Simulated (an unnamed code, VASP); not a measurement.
# CsFeO2: VASP beside the unnamed code

Aim: how closely do two programs agree when they are given the same cell, functional and k mesh? The cell is taken from a series of runs on this material, whose earlier steps may have relaxed or scaled it; both programs get it as it stands.

Main program and level: unnamed code; plane waves, with VASP 6.6.1 beside it; electric field gradients at PBE, DFT+U, electric field gradients at LDA and electric field gradients at PBE.

### 1. Starting point

Symmetry: Fd-3m, No. 227, cubic system. The conventional cell has a = 8.601 Å, b = 8.601 Å, c = 8.601 Å, α = 90.00°, β = 90.00°, γ = 90.00°. Nearest to Cs lie 12 O at 3.57 Å and 4 Cs at 3.72 Å and 4 Fe at 3.72 Å. Nearest to Fe lie 4 O at 1.86 Å. O has 2 Fe at 1.86 Å and 6 Cs at 3.57 Å nearest. Farther neighbours and most contacts between anions are not listed.

### 2. The unnamed code: electric field gradients, PBE, DFT+U

The unnamed code runs on its default PAW (the set named soft_2) files.

Field gradients test the density near the nuclei, where the PAW reconstruction matters most.

input.yaml

```yaml
crystal:
  lattice:
    - [0.0, 4.3006251767, 4.3006251767]
    - [4.3006251767, 0.0, 4.3006251767]
    - [4.3006251767, 4.3006251767, 0.0]
  atoms:
    - { symbol: Cs, position: [0.5, 0.5, 0.5] }
    - { symbol: Cs, position: [0.75, 0.75, 0.75] }
    - { symbol: Fe, position: [0.0, 0.0, 0.0], spin: 5.0 }
    - { symbol: Fe, position: [0.25, 0.25, 0.25], spin: 5.0 }
    - { symbol: O, position: [0.125, 0.125, 0.125] }
    - { symbol: O, position: [0.125, 0.125, 0.625] }
    - { symbol: O, position: [0.125, 0.625, 0.125] }
    - { symbol: O, position: [0.625, 0.125, 0.125] }
magnetization:
  spin_polarized: true
kpoints:
  mp_grid: { grid: [4, 4, 4] }
scf:
  lower_state_search: "off"
  occupations: { method: fermi_dirac, width: 0.01 }
hamiltonian:
  xc: pbe
  hubbard: [{ species: Fe, l: d, u_eff: 5.5 }]
output:
  efg:
    contact_densities: true
    quadrupole_moments_barn: { Cs: -0.00343, O: -0.02558 }
  forces: true
  eigenstates:
    nscf_kmesh: { grid: [4, 4, 4] }
    top_band: c77
    magnetocrystalline_anisotropy:
      directions:
        - [1, 0, 0]
        - [0, 1, 0]
        - [0, 0, 1]
        - [1, 1, 0]
        - [1, 0, 1]
        - [0, 1, 1]
        - [1, 1, 1]
```

The run is started by

```bash
$ dft run input.yaml --threads 2 --pin off --max-ram 5120MiB --backend cpu --events-out ev --progress --plain --runs-dir out
```

Numbers of over 12 decimals in the logs are rounded to 6 here.

The log of the run:

```text
Cs: projections on atomic orbitals take those of the free atom [Kr 4d10] 5s2 5p6 6s1, of charge +0.00 (hamiltonian.pseudopotentials.projection_atoms); the dataset's partial waves leave at most 8.5e-6 of an orbital's norm unspanned inside its sphere
Fe: projections on atomic orbitals take those of the free atom [Ne] 3s2 3p6 3d6 4s2, of charge +0.00 (hamiltonian.pseudopotentials.projection_atoms); the dataset's partial waves leave at most 1.1e-6 of an orbital's norm unspanned inside its sphere
O: projections on atomic orbitals take those of the free atom [He] 2s2 2p4, of charge +0.00 (hamiltonian.pseudopotentials.projection_atoms); the dataset's partial waves leave at most 1.9e-8 of an orbital's norm unspanned inside its sphere
Cs: output.efg is read without spin–orbit coupling, which moves field gradients at and beside such atoms by some per cent and up to a factor of two; PAW files take it under magnetization.noncollinear and magnetization.spin_orbit
Engine: dft, aarch64-unknown-linux-gnu
Pseudopotentials: kind: paw
Pseudopotential: Cs, paw, valence charge 9, recommended cutoff 420 eV (normal), Cs.paw
Pseudopotential: Fe, paw, valence charge 16, recommended cutoff 420 eV (normal), Fe.paw
Pseudopotential: O, paw, valence charge 6, recommended cutoff 420 eV (normal), O.paw
Functional definition: PBE
  parameter kappa = 0.804
  parameter beta = 0.066725
  exchange = pbe_x(kappa = kappa, mu = beta*pi^2/3)
  correlation = pbe_c(beta = beta)
Crystal: 8 atoms, lattice volume = 159.083 Å³
Basis set: ecut = 420 eV, 3119 PW (Γ), exchange–correlation on 90×90×90 points (8 copies of the dense FFT grid, shifted against one another)
Bands: 51, of which v1, the nominal top of the filled ones, is band 37 counted from 1 (36 counted from 0)
Symmetry: 48 space group operations
Space group: Fd-3m (ITA 227), of the structure as read, at distance tolerance 5.4e-5 Å
Magnetic group: BNS 227.128 (UNI 1630), of the structure as read, at distance tolerance 5.4e-5 Å
k-points: 8 of 64
Non-local potential: Cs, projectors of the file, l = 0: 3, l = 1: 2, l = 2: 2, l = 3: 2
Non-local potential: Fe, projectors of the file, l = 0: 3, l = 1: 2, l = 2: 3, l = 3: 1
Non-local potential: O, projectors of the file, l = 0: 2, l = 1: 2, l = 2: 1
PAW form: soft (Blöchl's): semilocal exchange-correlation on the pseudo side does not see the compensation charge
PAW one-centre angular grid: Cs, 194 points (default); XC on 64 Gauss nodes
PAW one-centre angular grid: Fe, 590 points (default); XC on 64 Gauss nodes
PAW one-centre angular grid: O, 110 points (default); XC on 64 Gauss nodes
Initial density: superposition of atomic densities (chi_scale 0.1, normalization cell, long waves kept (reshape's long-wave potential 0.01 eV rms))
Starting moments: Σ|m| = 10 μB on 2 of 8 sites
Initial wavefunctions: pseudopotential atomic-orbital guess
Functional: x = pbe(κ = 0.804, μ = 0.219515), c = pbe(β = 0.066725)
SCF iter   1: F=—  HF=-22567.680628 eV  |F-HF|=—  |Δ(HF+E_count)|=         —  Δρ=2.90e-2 (↑1.73e-2 ↓2.90e-2)  dr2=2.58e0  dr2_m=3.14e-1  M=10.000 μB ∫|m|=10.000 μB  β_m=0.30  ethr=3.10e-3  ⟨swp⟩=7.7  Hψ=3368  notcnv=0
preconditioner: auto → Resta (q_TF=auto, 2.402 Å⁻¹)  ε∞=4.8  [insulator: Δε(μ)=1.321 eV  Ē_g=11.167 eV  σ=0.010 eV  W_gap=1.00  n_scr=26 (ndim 8)  ℏωp=21.6 eV  f_vac=0.000  D(μ)=0.00/eV (n_scr^D=0)  ε∞_Penn≈4.8]
spin=Collinear: Resta preconditioning applied to the charge; magnetization (m = ρ↑ − ρ↓) channel mixes plain (no charge-response kernel on spin).
SCF iter   2: F=—  HF=-22567.935159 eV  |F-HF|=—  |Δ(HF+E_count)|=   2.55e-1  Δρ=1.94e-2 (↑1.37e-2 ↓1.94e-2)  dr2=1.37e0  dr2_m=1.92e-1  M=10.000 μB ∫|m|=10.001 μB  β_m=0.30  ethr=3.10e-3  ⟨swp⟩=2.1  Hψ=1103  notcnv=0  defer=64
SCF iter   3: F=—  HF=-22567.956854 eV  |F-HF|=—  |Δ(HF+E_count)|=   2.17e-2  Δρ=1.22e-2 (↑1.22e-2 ↓9.91e-3)  dr2=1.93e-1  dr2_m=1.53e-1  M=10.000 μB ∫|m|=10.001 μB  β_m=0.30  ethr=1.85e-3  ⟨swp⟩=3.1  Hψ=1643  notcnv=0  defer=66
SCF iter   4: F=—  HF=-22568.049793 eV  |F-HF|=—  |Δ(HF+E_count)|=   9.29e-2  Δρ=1.12e-2 (↑8.44e-3 ↓1.12e-2)  dr2=4.55e-2  dr2_m=1.33e-1  M=10.000 μB ∫|m|=10.002 μB  β_m=0.30  ethr=2.60e-4  ⟨swp⟩=3.2  Hψ=1477  notcnv=0  defer=66
SCF iter   5: F=—  HF=-22568.131151 eV  |F-HF|=—  |Δ(HF+E_count)|=   8.14e-2  Δρ=7.79e-3 (↑7.79e-3 ↓7.09e-3)  dr2=1.55e-2  dr2_m=7.73e-2  M=10.000 μB ∫|m|=10.002 μB  β_m=0.30  ethr=6.14e-5  ⟨swp⟩=2.1  Hψ=1269  notcnv=0  defer=68
SCF iter   6: F=—  HF=-22568.176620 eV  |F-HF|=—  |Δ(HF+E_count)|=   4.55e-2  Δρ=6.29e-3 (↑6.29e-3 ↓5.55e-3)  dr2=1.90e-3  dr2_m=5.06e-2  M=10.000 μB ∫|m|=10.003 μB  β_m=0.30  ethr=2.10e-5  ⟨swp⟩=2.4  Hψ=1418  notcnv=0  defer=68
SCF iter   7: F=—  HF=-22568.200535 eV  |F-HF|=—  |Δ(HF+E_count)|=   2.39e-2  Δρ=5.56e-3 (↑4.31e-3 ↓5.56e-3)  dr2=3.49e-3  dr2_m=3.53e-2  M=10.000 μB ∫|m|=10.004 μB  β_m=0.30  ethr=2.56e-6  ⟨swp⟩=2.6  Hψ=1575  notcnv=0  defer=68
SCF iter   8: F=—  HF=-22568.213917 eV  |F-HF|=—  |Δ(HF+E_count)|=   1.34e-2  Δρ=4.14e-3 (↑3.56e-3 ↓4.14e-3)  dr2=1.19e-3  dr2_m=2.15e-2  M=10.000 μB ∫|m|=10.005 μB  β_m=0.30  ethr=2.56e-6  ⟨swp⟩=2.0  Hψ=1336  notcnv=0  defer=68
[...]
SCF iter  14: F=—  HF=-22568.232021 eV  |F-HF|=—  |Δ(HF+E_count)|=   1.15e-4  Δρ=1.29e-4 (↑1.29e-4 ↓4.29e-5)  dr2=1.75e-5  dr2_m=7.70e-6  M=10.000 μB ∫|m|=10.012 μB  β_m=0.72  ethr=1.94e-7  ⟨swp⟩=2.1  Hψ=1428  notcnv=0  defer=68
SCF iter  15: F=—  HF=-22568.232114 eV  |F-HF|=—  |Δ(HF+E_count)|=   9.35e-5  Δρ=3.20e-5 (↑2.47e-5 ↓3.20e-5)  dr2=2.55e-6  dr2_m=3.87e-7  M=10.000 μB ∫|m|=10.012 μB  β_m=0.86  ethr=2.37e-8  ⟨swp⟩=2.0  Hψ=1291  notcnv=0  defer=68
SCF iter  16: F=—  HF=-22568.232115 eV  |F-HF|=—  |Δ(HF+E_count)|=   4.39e-7  Δρ=1.03e-5 (↑1.03e-5 ↓9.40e-6)  dr2=4.60e-7  dr2_m=4.51e-8  M=10.000 μB ∫|m|=10.012 μB  β_m=0.93  ethr=3.45e-9  ⟨swp⟩=2.2  Hψ=1287  notcnv=0  defer=68
SCF iter  17: F=-22568.232115 eV  HF=-22568.232115 eV  |F-HF|=8.67e-8  |Δ(HF+E_count)|=   1.26e-8  Δρ=5.21e-6 (↑5.21e-6 ↓4.76e-6)  dr2=9.60e-8  dr2_m=1.16e-9  M=10.000 μB ∫|m|=10.012 μB  ethr=1.35e-10  ⟨swp⟩=10.6  Hψ=3770  notcnv=0
SCF 1 converged in 17 iterations: F = -22568.232115 eV  dr2 = 9.60e-8
  greatest PAW one-centre occupation: 1.002 electrons in one spin orbital (limit 2), on the Fe atom at site 3 (counted from 0), in its partial waves of l = 1
NSCF: frozen V_eff on 8 k-points
Magnetocrystalline anisotropy: 0 of 8 k-points coupled
Magnetocrystalline anisotropy: 8 of 8 k-points coupled
WARN: output.eigenstates.magnetocrystalline_anisotropy: its error can be most of it. The directions' energies differ by 1.28e-6 eV, and taking the induced magnetisation to first order in the spin–orbit coupling leaves an estimated error of 1.04e-6 eV. Compare self-consistent runs with magnetization.spin_orbit
SCF converged after 17 iterations
Magnetization: 10.0000 μB (42.0000 up, 32.0000 down)
Absolute magnetization: 10.0118 μB (∫|ρ↑−ρ↓|, with the PAW one-centre terms)
Spin contamination: 0.0128 ħ² per cell (⟨S²⟩ above its minimum at these occupations)
Per-site moments (μB) at R_I (Å): [(0.000762463, 1.470930), (0.000762463, 1.470930), (3.786288, 0.768168), (3.786288, 0.768168), (0.287860, 0.768168), (0.287860, 0.768168), (0.287860, 0.768168), (0.287860, 0.768168)]
Free energy (F): -22568.232115 eV
Harris-Foulkes:  -22568.232115 eV  (|F-HF|=8.67e-8)
Internal energy: -22568.232115 eV  (E = F + TS)
E sigma→0 (E₀):  -22568.232115 eV
Fermi energy:    7.895455 eV
--- Per-component energies (eV) ---
  E_band       = -953.480835
  E_kinetic    = 1653.369247
  E_local      = -10005.661781  (includes V_loc(G=0)·N_el)
  E_nonlocal   = 700.101429
  E_hartree    = 4210.334423
  E_xc         = -873.977807
  E_vxc        = -925.417611  (∫ρ·V_xc dr)
  E_hubbard    = 4.012736  (on-site DFT+U / exact-exchange correction)
  E_vhub       = -24.019197  (the Hubbard potential's part of the band-sum identity)
  E_paw        = -13495.438863  (= ΣΔE_a)
  E_vpaw       = -772.556346  (= ΣTr[D̂ρ^β])
  E_aug_tail   = 0.011505  (compensation charges beyond the density's cutoff)
  E_ewald      = -4760.983004
  E_smearing   = -0.000000  (= −TS)
  E_closure    = -0.000000  (closes the sum)
  Σ components = -22568.232115   (vs F -22568.232115, Δ=0.00e0)
--- Forces (eV/Å), atoms counted from 1 ---
  atom   1  Cs     0.00000000     0.00000000    -0.00000000
  atom   2  Cs    -0.00000000     0.00000000    -0.00000000
  atom   3  Fe    -0.00000000     0.00000000     0.00000000
  atom   4  Fe     0.00000000     0.00000000    -0.00000000
  atom   5  O      0.00000000     0.00000000     0.00000000
  atom   6  O      0.00000000    -0.00000000    -0.00000000
  atom   7  O     -0.00000000    -0.00000000    -0.00000000
  atom   8  O      0.00000000    -0.00000000    -0.00000000
  max |Σ_I F_I| component: 8.10e-18 eV/Å
--- PAW observables at the nuclei: V_zz in 10²¹ V/m², potentials from the cell's mean, atoms counted from 1 ---
  atom   1  Cs V_zz =    -0.000000   η = 0.0000   by run symmetry: forbidden   C_q = +0.0000 MHz
            electrostatic potential = -9374.651062 V   contact ρ = 1900602.814678 e/Å³   contact ρ_s (e/Å³): all electrons +0.315328, valence +0.309453
  atom   2  Cs V_zz =    -0.000000   η = 0.0000   by run symmetry: forbidden   C_q = +0.0000 MHz
            electrostatic potential = -9374.651062 V   contact ρ = 1900602.814678 e/Å³   contact ρ_s (e/Å³): all electrons +0.315328, valence +0.309453
  atom   3  Fe V_zz =    +0.000000   η = 0.0000   by run symmetry: forbidden
            electrostatic potential = -3201.207243 V   contact ρ = 100576.239167 e/Å³   contact ρ_s (e/Å³): all electrons -2.306275, valence +7.884614
  atom   4  Fe V_zz =    +0.000000   η = 0.0000   by run symmetry: forbidden
            electrostatic potential = -3201.207243 V   contact ρ = 100576.239167 e/Å³   contact ρ_s (e/Å³): all electrons -2.306275, valence +7.884614
  atom   5  O  V_zz =    +3.731425   η = 0.0000   by run symmetry: allowed   C_q = -2.3080 MHz
            electrostatic potential = -623.780013 V   contact ρ = 2156.753965 e/Å³   contact ρ_s (e/Å³): all electrons +1.412518, valence +1.854419
  atom   6  O  V_zz =    +3.731425   η = 0.0000   by run symmetry: allowed   C_q = -2.3080 MHz
            electrostatic potential = -623.780013 V   contact ρ = 2156.753965 e/Å³   contact ρ_s (e/Å³): all electrons +1.412518, valence +1.854419
  atom   7  O  V_zz =    +3.731425   η = 0.0000   by run symmetry: allowed   C_q = -2.3080 MHz
            electrostatic potential = -623.780013 V   contact ρ = 2156.753965 e/Å³   contact ρ_s (e/Å³): all electrons +1.412518, valence +1.854419
  atom   8  O  V_zz =    +3.731425   η = 0.0000   by run symmetry: allowed   C_q = -2.3080 MHz
            electrostatic potential = -623.780013 V   contact ρ = 2156.753965 e/Å³   contact ρ_s (e/Å³): all electrons +1.412518, valence +1.854419
--- Band table (eV; the first three rows and the last of 16) ---
  k-point 0 ↑: bands = [... 33 lower, 3.5856, 5.4902, 5.4902, 5.6765, 5.6765, 5.6765, 7.0368, 7.0368, ... 10 higher]
  k-point 1 ↑: bands = [... 33 lower, 3.7616, 5.4742, 5.4742, 5.6473, 5.6473, 5.6805, 6.2521, 6.9045, ... 10 higher]
  k-point 2 ↑: bands = [... 33 lower, 4.5324, 5.0866, 5.3462, 5.3462, 5.6845, 5.7123, 5.7123, 6.7777, ... 10 higher]
  k-point 7 ↓: bands = [... 33 lower, 9.1947, 9.5772, 9.5772, 9.7822, 9.7822, 10.1635, 10.1635, 10.6592, ... 10 higher]
Occupation matrices written to <dir>
```

Elapsed: 89 s, on 2 threads of Arm Neoverse V2, shared host; peak memory 0.64 GiB.

In the SCF lines HF is the Harris–Foulkes energy and dr2 the Hartree energy of the density residual, in eV; the loop may stop once dr2 is under the threshold and the program's other checks hold. Hψ counts applications of the Hamiltonian.

(Continued in part 2 of 4.)

[Lines on the potential files, build, host, timing and source positions are cut from VASP's logs without a mark.]

[Logs are printed without paths, hosts, clocks, repeated set-up lines and the standing remarks that a program may print on its own settings, such as how far it seeks lower states.]

[Hosts, paths, dates, database ids (printed as entryN), source tags and the programs' standing remarks are cut or masked in the printed files.]
